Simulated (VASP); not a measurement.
# MnO (Cm) in VASP: notebook

The runs below take MnO through single point, with LDA+U.

Everything below comes from runs of VASP 6.6.1. Logs are shortened: lines on timing, memory, paths and dates and some standing lists are left out, and cuts for length are marked.

**1. The cell of the first run**

It takes space group Cm (No. 8, monoclinic). The conventional cell has a = 5.738 Å, b = 3.315 Å, c = 3.322 Å, α = 90.00°, β = 125.23°, γ = 90.00°. Within 2.7 Å of Mn (site symmetry m) lie 4 O at 2.03 Å. Within 2.7 Å of O (site symmetry m) lie 4 Mn at 2.03 Å.

**2. Single point, LDA+U, collinear spin, ferromagnetic start**

Input file INCAR:

```
SYSTEM = MnO
PREC = Accurate
ENCUT = 520
EDIFF = 1E-6
ISMEAR = -1
SIGMA = 0.02
LREAL = .False.
LASPH = .True.
NELM = 150
ALGO = Normal
ISIF = 2
LWAVE = .False.
LCHARG = .False.
ISPIN = 2
MAGMOM = 1.35 0
LORBIT = 11
LMAXMIX = 4
LDAU = .True.
LDAUTYPE = 2
LDAUL = 2 -1
LDAUU = 4 0
LDAUJ = 0 0
LDAUPRINT = 1
NBANDS = 20
```

Input file KPOINTS:

```
regular mesh
0
Gamma
  6 6 6
  0 0 0
```

Input file POSCAR:

```
MnO
1.0
    2.8687523500     -1.6577273000      0.0000000000
    2.8687523500      1.6577273000      0.0000000000
   -1.9161379900      0.0000000000      2.7133237500
Mn O
1 1
Direct
    0.5001990000      0.5001990000      0.5006650000
    0.7498025000      0.7498025000      0.2493360000
```

Potentials or basis: VASP PAW LDA potentials, release 64 (Mn_pv, O).

On the command line:

```console
$ cat potpaw_LDA.64/Mn_pv/POTCAR potpaw_LDA.64/O/POTCAR > POTCAR
$ mpirun -np 1 vasp_std > vasp.out
```

OUTCAR:

```text
SYSTEM = MnO
   PREC = Accurate
   ENCUT = 520
   EDIFF = 1E-6
   ISMEAR = -1
   LREAL = .False.
   LASPH = .True.
   NELM = 150
   ISIF = 2
   ISPIN = 2
   LORBIT = 11

 ion  position               nearest neighbor table
   1  0.500  0.500  0.501-   2 2.03   2 2.03   2 2.03   2 2.03
   2  0.750  0.750  0.249-   1 2.03   1 2.03   1 2.03   1 2.03

  LATTYP: Found a base centered monoclinic cell.
 ALAT       =     5.7375047000
 B/A-ratio  =     0.5778565375
 C/A-ratio  =     0.5789455758
 COS(beta)  =    -0.5768541052

  Lattice vectors:

 A1 = (   2.8687523500,  -1.6577273000,   0.0000000000)
 A2 = (   2.8687523500,   1.6577273000,   0.0000000000)
 A3 = (  -1.9161379900,   0.0000000000,   2.7133237500)

Analysis of symmetry for initial positions (statically):
=====================================================================
 Subroutine PRICEL returns:
 Original cell was already a primitive cell.

 Routine SETGRP: Setting up the symmetry group for a
 base centered monoclinic supercell.

 Subroutine GETGRP returns: Found  2 space group operations
 (whereof  2 operations were pure point group operations)
 out of a pool of  4 trial point group operations.

The static configuration has the point symmetry C_1h.

Analysis of symmetry for dynamics (positions and initial velocities):
=====================================================================
 Subroutine PRICEL returns:
 Original cell was already a primitive cell.

 Routine SETGRP: Setting up the symmetry group for a
 base centered monoclinic supercell.

 Subroutine GETGRP returns: Found  2 space group operations
 (whereof  2 operations were pure point group operations)
 out of a pool of  4 trial point group operations.

The dynamic configuration has the point symmetry C_1h.

Analysis of structural, dynamic, and magnetic symmetry:
=====================================================================
 Subroutine PRICEL returns:
 Original cell was already a primitive cell.

[... 172 lines left out ...]
  o =  0.0256  v =  0.0000  0.0000  0.0000  0.0000  0.0000  0.5811 -0.8139  0.0000  0.0000  0.0000      0.0000  0.0000  0.0000  0.0000  0.0000  0.0000  0.0000  0.0000  0.0000  0.0000
  o =  0.0705  v =  0.0000  0.0000  0.0000  0.0000  0.0000  0.0000  0.0000 -0.9672 -0.1469  0.2075      0.0000  0.0000  0.0000  0.0000  0.0000  0.0000  0.0000  0.0000  0.0000  0.0000
  o =  0.0708  v =  0.0000  0.0000  0.0000  0.0000  0.0000 -0.8139 -0.5811  0.0000  0.0000  0.0000      0.0000  0.0000  0.0000  0.0000  0.0000  0.0000  0.0000  0.0000  0.0000  0.0000
  o =  0.0709  v =  0.0000  0.0000  0.0000  0.0000  0.0000  0.0000  0.0000  0.2542 -0.5606  0.7881      0.0000  0.0000  0.0000  0.0000  0.0000  0.0000  0.0000  0.0000  0.0000  0.0000
  o =  0.9442  v =  0.0000  0.0000 -0.0015  0.8142  0.5805  0.0000  0.0000  0.0000  0.0000  0.0000      0.0000  0.0000  0.0000  0.0000  0.0000  0.0000  0.0000  0.0000  0.0000  0.0000
  o =  0.9443  v =  0.5844 -0.8114  0.0000  0.0000  0.0000  0.0000  0.0000  0.0000  0.0000  0.0000      0.0000  0.0000  0.0000  0.0000  0.0000  0.0000  0.0000  0.0000  0.0000  0.0000
  o =  0.9483  v =  0.0000  0.0000 -0.4920  0.5048 -0.7093  0.0000  0.0000  0.0000  0.0000  0.0000      0.0000  0.0000  0.0000  0.0000  0.0000  0.0000  0.0000  0.0000  0.0000  0.0000
  o =  0.9483  v = -0.8114 -0.5844  0.0000  0.0000  0.0000  0.0000  0.0000  0.0000  0.0000  0.0000      0.0000  0.0000  0.0000  0.0000  0.0000  0.0000  0.0000  0.0000  0.0000  0.0000
  o =  0.9484  v =  0.0000  0.0000 -0.8706 -0.2867  0.3999  0.0000  0.0000  0.0000  0.0000  0.0000      0.0000  0.0000  0.0000  0.0000  0.0000  0.0000  0.0000  0.0000  0.0000  0.0000

 number of electron      18.9999991 magnetization       5.0006706

 Free energy of the ion-electron system (eV)
  ---------------------------------------------------
  ext. energy  EPLUGINS =         0.00000000
  ---------------------------------------------------
  free energy    TOTEN  =       -16.27681013 eV

  energy without entropy =      -16.27663305  energy(sigma->0) =      -16.27672159

 E-fermi :   5.2866     XC(G=0): -11.2308

 val. band max:        5.2765400295   @ k =   0.0000   0.0000   0.0000
 cond. band min:       5.5011590812   @ k =   0.0000   0.0000   0.0000
 fundamental gap:      0.2246190517
 Fermi energy:         5.2865623273

 spin component 1

 k-point     1 :       0.0000    0.0000    0.0000
  band No.  band energies     occupation
      1     -44.0703      1.00000
      2     -44.0697      1.00000
      3     -44.0688      1.00000
      4     -13.8300      1.00000
      5      -1.3100      1.00000
      6      -1.2969      1.00000
[... 1097 lines left out ...]
     19      26.9612      0.00000
     20      29.4393      0.00000

 [... further k-points ...]

------------------------ aborting loop because EDIFF is reached ----------------------------------------

  FORCE on cell =-STRESS in cart. coord.  units (eV):
  Direction    XX          YY          ZZ          XY          YZ          ZX
  --------------------------------------------------------------------------------------
  -------------------------------------------------------------------------------------
  Total        0.6020917      0.6056021      0.5686962      0.0000000      0.0000000      0.0033647
  in kB       37.3796678     37.5976064     35.3063766      0.0000000      0.0000000      0.2088905
  external PRESSURE =      36.7612170 kB  Pullay stress =       0.0000000 kB

 VOLUME and BASIS-vectors are now :
 -----------------------------------------------------------------------------
  energy-cutoff  :      520.00
  volume of cell :       25.81
      direct lattice vectors                 reciprocal lattice vectors
     2.868752350 -1.657727300  0.000000000     0.174291796 -0.301617763  0.123084144
     2.868752350  1.657727300  0.000000000     0.174291796  0.301617763  0.123084144
    -1.916137990  0.000000000  2.713323750     0.000000000  0.000000000  0.368551670

 POSITION                                       TOTAL-FORCE (eV/Angst)
 -----------------------------------------------------------------------------------
      1.91055      0.00000      1.35847         0.002469      0.000000      0.003303
      3.82423      0.00000      0.67653        -0.002469      0.000000     -0.003303
 -----------------------------------------------------------------------------------
    total drift:                               -0.000017      0.000000      0.000253

  FREE ENERGIE OF THE ION-ELECTRON SYSTEM (eV)
  ---------------------------------------------------
  free  energy   TOTEN  =       -16.2768101312 eV

  energy  without entropy=      -16.2766330524  energy(sigma->0) =      -16.27672159

 total charge

# of ion       s       p       d       tot
------------------------------------------
    1        0.256   6.249   4.974  11.479
    2        1.541   3.472   0.000   5.012
--------------------------------------------------
tot          1.796   9.721   4.974  16.492

 magnetization (x)

# of ion       s       p       d       tot
------------------------------------------
    1        0.030   0.054   4.460   4.544
    2        0.012   0.126   0.000   0.138
--------------------------------------------------
tot          0.042   0.180   4.460   4.682
```

OSZICAR:

```text
N       E                     dE             d eps       ncg     rms          rms(c)
DAV:   1     0.175479557525E+03    0.17548E+03   -0.10662E+04  5456   0.109E+03
DAV:   2    -0.624453344604E+01   -0.18172E+03   -0.17100E+03  5556   0.322E+02
DAV:   3    -0.151828374245E+02   -0.89383E+01   -0.88255E+01  6100   0.776E+01
[... 10 lines left out ...]
DAV:  14    -0.162778038162E+02   -0.73800E-02   -0.21626E-02  5828   0.995E-01    0.348E-01
DAV:  15    -0.162769665758E+02    0.83724E-03   -0.14990E-03  6196   0.290E-01    0.178E-01
DAV:  16    -0.162767126385E+02    0.25394E-03   -0.69870E-04  6036   0.231E-01    0.106E-01
DAV:  17    -0.162768034929E+02   -0.90854E-04   -0.71393E-05  6032   0.132E-01    0.389E-02
DAV:  18    -0.162768107452E+02   -0.72523E-05   -0.80890E-06  6048   0.319E-02    0.321E-02
DAV:  19    -0.162768101312E+02    0.61403E-06   -0.51022E-06  5952   0.262E-02
   1 F= -.16276810E+02 E0= -.16276722E+02  d E =-.177079E-03  mag=     5.0002
```

It took 64 s on 1 thread of Intel Xeon Platinum 8488C (Sapphire Rapids), shared host; peak memory 0.18 GiB.

Results:

```yaml
Free_energy: -16.2768 eV
Pressure: 3.7 GPa
Largest_force: 0.004 eV/Å
Net_moment: 5.00 μB per cell
Site_moments: Mn +4.54; O +0.14 μB
Valence_electrons_inside_the_program's_atomic_spheres: Mn 11.48; O 5.01
```

Forces in eV/Å, atoms in the order of the input:
```
Mn   0.002  0.000  0.003
O   -0.002  0.000 -0.003
```

Levels at points of the mesh, in eV from the Fermi level:
Spin up:
```
           k point  band 8  band 9  band 10  band 11  band 12  band 13  band 14  band 15  band 16  band 17
(0.00, 0.00, 0.00)   -3.78   -3.77    -0.81    -0.02    -0.02    -0.01    12.75    12.83    12.83    17.64
(0.50, 0.00, 0.00)   -3.59   -3.58    -3.36    -0.95    -0.94     4.54     5.87    12.08    12.11    15.37
(0.50, 0.50, 0.00)   -4.12   -3.44    -2.56    -2.34    -2.33     4.13     8.65     9.90    12.54    12.57
(0.00, 0.00, 0.50)   -3.59   -3.59    -3.37    -0.95    -0.95     4.54     5.84    12.12    12.14    15.38
(0.50, 0.00, 0.50)   -4.12   -3.44    -2.57    -2.34    -2.33     4.13     8.62     9.92    12.55    12.59
(0.50, 0.50, 0.50)   -3.59   -3.58    -3.36    -0.95    -0.94     4.54     5.87    12.08    12.10    15.37
```
Spin down:
```
           k point  band 5  band 6  band 7  band 8  band 9  band 10
(0.00, 0.00, 0.00)   -4.15   -4.14   -4.13    0.21    3.50     3.51
(0.50, 0.00, 0.00)   -5.91   -4.01   -4.00    2.84    3.61     3.63
(0.50, 0.50, 0.00)   -5.81   -4.02   -4.01    1.06    3.22     4.13
(0.00, 0.00, 0.50)   -5.92   -4.00   -3.99    2.83    3.62     3.62
(0.50, 0.00, 0.50)   -5.82   -4.02   -4.00    1.06    3.22     4.13
(0.50, 0.50, 0.50)   -5.91   -4.01   -4.01    2.84    3.61     3.63
```

Eigenvalues of the final occupation matrices:
```csv
site,spin,trace,eigenvalues
site 1 d,1,4.73,0.94 0.94 0.95 0.95 0.95
site 1 d,2,0.26,0.03 0.03 0.07 0.07 0.07
```

Caveat: the k points lie up to 0.39 Å⁻¹ apart; a cell with one magnetic atom can't hold antiferromagnetic order, which such compounds often take. The state reached can hang on the start; a lower one may exist.

**3. Single point, LDA+U, collinear spin, ferromagnetic start**

This run uses another cell than the first one, of 15.77 Å³/atom.

Input file INCAR:

```
PREC = Accurate
ENCUT = 520
EDIFF = 1E-6
ISMEAR = -1
SIGMA = 0.02
LREAL = F
LASPH = T
NELM = 150
ALGO = Normal
ISIF = 2
LWAVE = F
LCHARG = F
ISPIN = 2
MAGMOM = 1.35 0
LORBIT = 11
LMAXMIX = 4
LDAU = T
LDAUTYPE = 2
LDAUL = 2 -1
LDAUU = 4 0
LDAUJ = 0 0
LDAUPRINT = 1
NBANDS = 20
```

Input file KPOINTS:

```
Automatic mesh
0
Gamma
  6 6 6
```

Input file POSCAR:

```
MnO
1.0
    3.0672072100     -1.7724057400      0.0000000000
    3.0672072100      1.7724057400      0.0000000000
   -2.0486928000      0.0000000000      2.9010263500
Mn O
1 1
Direct
    0.5001990000      0.5001990000      0.5006650000
    0.7498025000      0.7498025000      0.2493360000
```

Potentials or basis: VASP PAW LDA potentials, release 64 (Mn_pv, O).

On the command line:

```console
$ cat potpaw_LDA.64/Mn_pv/POTCAR potpaw_LDA.64/O/POTCAR > POTCAR
$ mpirun -np 1 vasp_std > vasp.out
```

OUTCAR:

```text
PREC = Accurate
   ENCUT = 520
   EDIFF = 1E-6
   ISMEAR = -1
   LREAL = F
   LASPH = T
   NELM = 150
   ISIF = 2
   ISPIN = 2
   LORBIT = 11

 ion  position               nearest neighbor table
   1  0.500  0.500  0.501-   2 2.17   2 2.17   2 2.17   2 2.17
   2  0.750  0.750  0.249-   1 2.17   1 2.17   1 2.17   1 2.17

  LATTYP: Found a base centered monoclinic cell.
 ALAT       =     6.1344144200
 B/A-ratio  =     0.5778565381
 C/A-ratio  =     0.5789455762
 COS(beta)  =    -0.5768541074

  Lattice vectors:

 A1 = (   3.0672072100,  -1.7724057400,   0.0000000000)
 A2 = (   3.0672072100,   1.7724057400,   0.0000000000)
 A3 = (  -2.0486928000,   0.0000000000,   2.9010263500)

Analysis of symmetry for initial positions (statically):
=====================================================================
 Subroutine PRICEL returns:
 Original cell was already a primitive cell.

 Routine SETGRP: Setting up the symmetry group for a
 base centered monoclinic supercell.

 Subroutine GETGRP returns: Found  2 space group operations
 (whereof  2 operations were pure point group operations)
 out of a pool of  4 trial point group operations.

The static configuration has the point symmetry C_1h.

Analysis of symmetry for dynamics (positions and initial velocities):
=====================================================================
 Subroutine PRICEL returns:
 Original cell was already a primitive cell.

 Routine SETGRP: Setting up the symmetry group for a
 base centered monoclinic supercell.

 Subroutine GETGRP returns: Found  2 space group operations
 (whereof  2 operations were pure point group operations)
 out of a pool of  4 trial point group operations.

[... 185 lines left out ...]
  o =  0.9463  v =  0.0000  0.0000 -0.3702  0.5397 -0.7561  0.0000  0.0000  0.0000  0.0000  0.0000      0.0000  0.0000  0.0000  0.0000  0.0000  0.0000  0.0000  0.0000  0.0000  0.0000
  o =  0.9463  v = -0.8115 -0.5844  0.0000  0.0000  0.0000  0.0000  0.0000  0.0000  0.0000  0.0000      0.0000  0.0000  0.0000  0.0000  0.0000  0.0000  0.0000  0.0000  0.0000  0.0000
  o =  0.9463  v =  0.0000  0.0000 -0.9289 -0.2158  0.3008  0.0000  0.0000  0.0000  0.0000  0.0000      0.0000  0.0000  0.0000  0.0000  0.0000  0.0000  0.0000  0.0000  0.0000  0.0000

 number of electron      19.0000002 magnetization       4.9998425

 Free energy of the ion-electron system (eV)
  ---------------------------------------------------
  ext. energy  EPLUGINS =         0.00000000
  ---------------------------------------------------
  free energy    TOTEN  =       -16.00252505 eV

  energy without entropy =      -16.00234522  energy(sigma->0) =      -16.00243513

 E-fermi :   2.8694     XC(G=0): -10.2332

 val. band max:        2.8576036040   @ k =   0.0000   0.0000   0.0000
 cond. band min:       3.3325702412   @ k =   0.0000   0.0000   0.0000
 fundamental gap:      0.4749666372
 Fermi energy:         2.8693513817

 spin component 1

 k-point     1 :       0.0000    0.0000    0.0000
  band No.  band energies     occupation
      1     -46.1888      1.00000
      2     -46.1882      1.00000
      3     -46.1873      1.00000
      4     -14.4790      1.00000
      5      -2.2988      1.00000
      6      -2.2897      1.00000
[... 1097 lines left out ...]
     19      22.8461      0.00000
     20      24.5225      0.00000

 [... further k-points ...]

------------------------ aborting loop because EDIFF is reached ----------------------------------------

  FORCE on cell =-STRESS in cart. coord.  units (eV):
  Direction    XX          YY          ZZ          XY          YZ          ZX
  --------------------------------------------------------------------------------------
  -------------------------------------------------------------------------------------
  Total       -3.0760008     -3.0821647     -3.1258233      0.0000000      0.0000000      0.0060474
  in kB     -156.2460676   -156.5591635   -158.7768080      0.0000000      0.0000000      0.3071771
  external PRESSURE =    -157.1940131 kB  Pullay stress =       0.0000000 kB

 VOLUME and BASIS-vectors are now :
 -----------------------------------------------------------------------------
  energy-cutoff  :      520.00
  volume of cell :       31.54
      direct lattice vectors                 reciprocal lattice vectors
     3.067207210 -1.772405740  0.000000000     0.163014745 -0.282102449  0.115120338
     3.067207210  1.772405740  0.000000000     0.163014745  0.282102449  0.115120338
    -2.048692800  0.000000000  2.901026350     0.000000000  0.000000000  0.344705590

 POSITION                                       TOTAL-FORCE (eV/Angst)
 -----------------------------------------------------------------------------------
      2.04272      0.00000      1.45244         0.000979      0.000000     -0.007925
      4.08879      0.00000      0.72333        -0.000979      0.000000      0.007925
 -----------------------------------------------------------------------------------
    total drift:                                0.000024      0.000000     -0.000237

  FREE ENERGIE OF THE ION-ELECTRON SYSTEM (eV)
  ---------------------------------------------------
  free  energy   TOTEN  =       -16.0025250530 eV

  energy  without entropy=      -16.0023452166  energy(sigma->0) =      -16.00243513

 total charge

# of ion       s       p       d       tot
------------------------------------------
    1        0.220   6.169   4.895  11.283
    2        1.539   3.377   0.000   4.917
--------------------------------------------------
tot          1.759   9.547   4.895  16.200

 magnetization (x)

# of ion       s       p       d       tot
------------------------------------------
    1        0.032   0.037   4.526   4.595
    2        0.010   0.078   0.000   0.088
--------------------------------------------------
tot          0.042   0.115   4.526   4.683
```

OSZICAR:

```text
N       E                     dE             d eps       ncg     rms          rms(c)
DAV:   1     0.174658918804E+03    0.17466E+03   -0.10605E+04  5452   0.104E+03
DAV:   2    -0.465892951387E+01   -0.17932E+03   -0.16858E+03  5580   0.308E+02
DAV:   3    -0.142351971753E+02   -0.95763E+01   -0.94287E+01  6152   0.776E+01
DAV:   4    -0.143233470929E+02   -0.88150E-01   -0.88118E-01  6036   0.789E+00
DAV:   5    -0.143243732765E+02   -0.10262E-02   -0.10262E-02  6188   0.843E-01    0.180E+01
DAV:   6    -0.171204006058E+02   -0.27960E+01   -0.24442E+01  6520   0.522E+01    0.253E+01
DAV:   7    -0.158523112515E+02    0.12681E+01   -0.67465E+00  5864   0.323E+01    0.106E+01
DAV:   8    -0.160591113106E+02   -0.20680E+00   -0.52546E-01  6112   0.708E+00    0.586E+00
DAV:   9    -0.160066847454E+02    0.52427E-01   -0.36868E-01  5984   0.463E+00    0.243E+00
DAV:  10    -0.160031039101E+02    0.35808E-02   -0.27182E-02  6024   0.131E+00    0.125E+00
DAV:  11    -0.159993037665E+02    0.38001E-02   -0.75421E-03  6216   0.114E+00    0.644E-01
DAV:  12    -0.160023767204E+02   -0.30730E-02   -0.33727E-03  6492   0.775E-01    0.173E-01
DAV:  13    -0.160024365255E+02   -0.59805E-04   -0.41467E-04  5992   0.156E-01    0.115E-01
DAV:  14    -0.160025302409E+02   -0.93715E-04   -0.23395E-04  6160   0.129E-01    0.421E-02
DAV:  15    -0.160025236563E+02    0.65846E-05   -0.64413E-05  6152   0.673E-02    0.149E-02
DAV:  16    -0.160025249081E+02   -0.12518E-05   -0.21478E-06  5984   0.114E-02    0.473E-03
DAV:  17    -0.160025250530E+02   -0.14491E-06   -0.27807E-07  3220   0.389E-03
   1 F= -.16002525E+02 E0= -.16002435E+02  d E =-.179836E-03  mag=     5.0000
```

stdout:

```text
POSCAR found type information on POSCAR MnO
 POSCAR found :  2 types and       2 ions
 scaLAPACK will be used
 LDA part: xc-table for (Slater(with rela. corr.)+CA(PZ))
 , standard interpolation
 POSCAR, INCAR and KPOINTS ok, starting setup
 FFT: planning ... GRIDC
 FFT: planning ... GRID_SOFT
 FFT: planning ... GRID
 WAVECAR not read
 entering main loop
```

Wall time 61 s (1 thread of Intel Xeon Platinum 8488C (Sapphire Rapids), shared host); peak memory 0.19 GiB.

Results:

| Quantity | Value |
| --- | --- |
| Free energy | -16.0025 eV |
| Pressure | -15.7 GPa |
| Largest force | 0.008 eV/Å |
| Net moment | 5.00 μB per cell |
| Site moments | Mn +4.59; O +0.09 μB |
| Valence electrons inside the program's atomic spheres | Mn 11.28; O 4.92 |

Forces in eV/Å, atoms in the order of the input:
```
Mn   0.001  0.000 -0.008
O   -0.001  0.000  0.008
```

Eigenvalues of the final occupation matrices:
```
    site  spin  trace               eigenvalues
site 1 d     1   4.72  0.94 0.94 0.95 0.95 0.95
site 1 d     2   0.19  0.02 0.02 0.05 0.05 0.05
```

Caveat: the k points lie up to 0.36 Å⁻¹ apart; a cell with one magnetic atom can't hold antiferromagnetic order, which such compounds often take.
